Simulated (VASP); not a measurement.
K3CoF6:

```
K Co F
1.0
     0.00000    4.27667    4.27667
     4.27667    0.00000    4.27667
     4.27667    4.27667    0.00000
K Co F
3 1 6
Cartesian
  2.1383 2.1383 2.1383
  6.4150 6.4150 6.4150
  4.2767 4.2767 4.2767
  0.0000 0.0000 0.0000
  1.8389 4.2767 4.2767
  6.7144 4.2767 4.2767
  4.2767 1.8389 4.2767
  4.2767 6.7144 4.2767
  4.2767 4.2767 1.8389
  4.2767 4.2767 6.7144
```

The cell comes from a database or a generator and needn't be the stable form of this composition.

| Item | Value |
| --- | --- |
| Program | VASP 6.6.1 |
| Task | relaxation of cell and atoms |
| Functional | PBE |
| Potentials or basis | VASP PAW PBE potentials, release 64 (K_sv, Co, F) |
| Cutoff | 600 eV |
| k mesh | 4 × 4 × 4 |
| Occupations | gaussian, width 0.1 eV |
| Spin | no spin polarisation |

At the start: pressure 3.1 GPa; volume 15.64 Å³/atom.

Task: How do energy, volume and symmetry change on relaxing?

Result: Over 5 steps the energy falls by 7.7 meV/atom and the volume is 16.55 Å³/atom (+5.8 %); space group Fm-3m (No. 225, to 0.05 Å).

Step by step:
```
step  energy change (eV)  largest force (eV/Å)  pressure (GPa)  volume (Å³)
   1              0.0000                0.2552            3.11       156.44
   2             -0.0568                0.3333           -0.17       163.41
   3             -0.0599                0.2319            0.39       162.07
   4             -0.0728                0.1171            0.19       163.75
   5             -0.0774                0.0031            0.02       165.49
```

Final structure:
```
CELL_PARAMETERS angstrom
0.00000 4.35756 4.35756
4.35756 0.00000 4.35756
4.35756 4.35756 0.00000
ATOMIC_POSITIONS crystal
K 0.25000 0.25000 0.25000
K 0.75000 0.75000 0.75000
K 0.50000 0.50000 0.50000
Co 0.00000 0.00000 0.00000
F 0.78602 0.21398 0.21398
F 0.21398 0.78602 0.78602
F 0.21398 0.78602 0.21398
F 0.78602 0.21398 0.78602
F 0.21398 0.21398 0.78602
F 0.78602 0.78602 0.21398
```

Run time: the PBE cell relaxation behind this (10 atoms in its input) took 7.1 min of wall time on one MPI rank of AMD EPYC 7R13 (Zen 3). Launch command: `mpirun -np 1 vasp_std > vasp.out`. The host was shared, so the time is rough.
